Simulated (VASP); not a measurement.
# SrSiNi: single point with r2SCAN

Crystal: SrSiNi.

```
Sr Si Ni
1.0
     3.96443    0.00000    0.00000
    -1.98221    3.43329    0.00000
     0.00000    0.00000    4.74486
Sr Si Ni
1 1 1
Direct
  0.00000 0.00000 0.00000
  0.33333 0.66667 0.50000
  0.66667 0.33333 0.50000
```

```json
{
 "Program": "VASP 6.6.1",
 "Task": "single point",
 "Functional": "r2SCAN",
 "Potentials or basis": "VASP PAW PBE potentials, release 64 (Sr_sv, Si, Ni)",
 "Cutoff": "520 eV",
 "k mesh": "12 × 12 × 10",
 "Occupations": "gaussian, width 0.1 eV",
 "Spin": "no spin polarisation"
}
```

* Pressure: 0.1 GPa
* Band gap on the k mesh: zero (band 12 reaches 7.80 eV, above the bottom of band 13 at 4.47 eV)

Levels at points of the mesh, in eV from the Fermi level:
```tsv
k point	band 8	band 9	band 10	band 11	band 12	band 13	band 14	band 15	band 16	band 17
(0.00, 0.00, 0.00)	-2.17	-1.55	-1.55	-1.00	1.35	2.02	2.02	4.67	5.67	5.67
(0.50, 0.00, 0.00)	-2.21	-1.89	-1.70	-1.70	0.04	0.39	1.61	3.82	5.02	5.06
(0.00, 0.00, 0.50)	-2.96	-1.61	-1.61	-1.43	3.07	3.07	3.70	3.94	3.94	4.16
(0.50, 0.00, 0.50)	-2.22	-1.82	-1.60	-1.46	-0.24	-0.01	0.46	4.89	5.21	6.58
```

Run time: 8.4 min on 1 thread of Intel(R) Xeon(R) Platinum 8488C (Sapphire Rapids) (shared host), peak memory 0.3 GiB.

Caveat: the PAW data sets were made with another functional, which shifts forces and pressure a little. Spin polarisation is off, so any magnetic state and its effect on volume and gap are missing.
